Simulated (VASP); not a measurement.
Wanted: the native input for a VASP 6.6.1 run.

```
Task                   : work function
Functional             : PBE
Potentials or basis    : VASP PAW PBE potentials, release 64 (Mo_sv, As)
Cutoff                 : 520 eV
k mesh                 : 9 × 9 × 1
Occupations            : gaussian, width 0.05 eV
Spin                   : no spin polarisation
Dipole correction      : yes
Further INCAR settings : ALGO = Normal; EDIFF = 1e-06
```

The structure of Mo2As3 lies in POSCAR:

```
Mo2As3
1.0
    3.3245927134      0.0000000000      0.0000000000
   -1.6622963567      4.5349751342      0.0000000000
    0.0000000000      0.0000000000     24.4861036941
Mo As
4 6
Direct
    0.7787213558      0.5574427116      0.3062961790
    0.6401636129      0.2803272257      0.4179008301
    0.1976063245      0.3952126490      0.5820991699
    0.0590485816      0.1180971631      0.6937038210
    0.0682874880      0.1365749759      0.3330947835
    0.3505974807      0.7011949615      0.3911022256
    0.0512999737      0.1025999475      0.4912643264
    0.7864699636      0.5729399273      0.5087356736
    0.4871724567      0.9743449133      0.6088977744
    0.7694824494      0.5389648988      0.6669052165
```

The cell isn't the ideal one: the (0 0 1) slab of MoAs2, cut from the database cell, not relaxed.

One way to write it, as run:

INCAR

```
SYSTEM = Mo2As3
PREC = Accurate ; ENCUT = 520
EDIFF = 1E-6 ; ISMEAR = 0
SIGMA = 0.05 ; LREAL = .False.
LASPH = .True. ; NELM = 80
ALGO = Normal ; ISIF = 2
LWAVE = .False. ; LCHARG = .True.
LDIPOL = .True. ; IDIPOL = 3
DIPOL = 0.5 0.5 0.500 ; GGA = PE
LELF = .True. ; LVHAR = .True.
LVACPOTAV = .True.
```

KPOINTS

```
regular mesh
0
Gamma
  9 9 1
  0 0 0
```

Potentials or basis: VASP PAW PBE potentials, release 64 (Mo_sv, As).

Launch:

```bash
$ cat potpaw_PBE.64/Mo_sv/POTCAR potpaw_PBE.64/As/POTCAR > POTCAR
$ mpirun -np 1 vasp_std > vasp.out
```

It gave:

The largest force is 2.033 eV/Å and the band gap on the k mesh is none (metal or under the smearing width). The work function of the upper face is 3.65 eV and the work function of the lower face is 3.65 eV.

Run time: 11 min on 1 thread of Intel(R) Xeon(R) 6975P-C (Granite Rapids) (shared host), peak memory 0.69 GiB.
